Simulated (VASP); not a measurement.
Write the native input for VASP 6.6.1 that does the following.

```
Task                   : single point
Functional             : PBE
Potentials or basis    : VASP PAW PBE potentials, release 64 (Ru_pv, Br)
Cutoff                 : 520 eV
k mesh                 : 3 × 3 × 3
Occupations            : fermi-dirac, width 0.1 eV
Spin                   : no spin polarisation
Dipole correction      : no
Further INCAR settings : ALGO = Normal; EDIFF = 1e-06; NBANDS = 37
```

The structure of RuBr6 (a cell with a defect) lies in POSCAR:

```
RuBr6
1.0
    6.5136735600     -0.0000002900      0.0000000000
   -3.2568365300      5.6410069200      0.0000000000
    0.0000000000      0.0000000000      5.8844340000
Ru Br
1 6
Direct
   -0.1101338383      0.0019289053      0.7871601585
    0.4203013874      0.2610711426      0.3417154479
   -0.0391230101      0.3671862166      0.6509883533
    0.7478036667      0.0019156539      0.1474185962
    0.5958589576      0.6395874396      0.6424532929
    0.1517548058      0.7255575294      0.3253645125
    0.2303072349     -0.0091017320      0.8618888410
```

One way to write it, as run:

INCAR

```
SYSTEM = RuBr6
PREC     = Accurate       ! precision mode
ENCUT    = 520            ! plane-wave cutoff, eV
EDIFF    = 1E-6           ! SCF threshold, eV
ISMEAR   = -1             ! smearing method
SIGMA    = 0.1            ! smearing width, eV
LREAL    = .False.        ! projectors in reciprocal space
LASPH    = .True.         ! aspherical terms in the spheres
NELM     = 60             ! most SCF steps
ALGO     = Normal         ! electronic algorithm
ISIF     = 2              ! what is computed and relaxed
LWAVE    = .False.        ! write WAVECAR
LCHARG   = .False.        ! write CHGCAR
GGA      = PE             ! functional
NBANDS   = 37             ! bands
```

KPOINTS

```
Automatic mesh
0
Gamma
  3 3 3
  0 0 0
```

Potentials or basis: VASP PAW PBE potentials, release 64 (Ru_pv, Br).

Command:

```console
$ cat potpaw_PBE.64/Ru_pv/POTCAR potpaw_PBE.64/Br/POTCAR > POTCAR
$ mpirun -np 1 vasp_std > vasp.out
```

It gave:

| Property | Result |
| --- | --- |
| Pressure | 2.4 GPa |
| Largest force | 0.058 eV/Å |
| Band gap on the k mesh | none (metal or under the smearing width) |

Caveat: the k mesh is coarse (spacing up to 0.37 Å⁻¹), so the values aren't converged.

Run time: 2.7 min on 1 thread of Intel(R) Xeon(R) Platinum 8259CL CPU @ 2.50GHz (Skylake/Cascade Lake), on a shared host, peak memory 0.36 GiB.
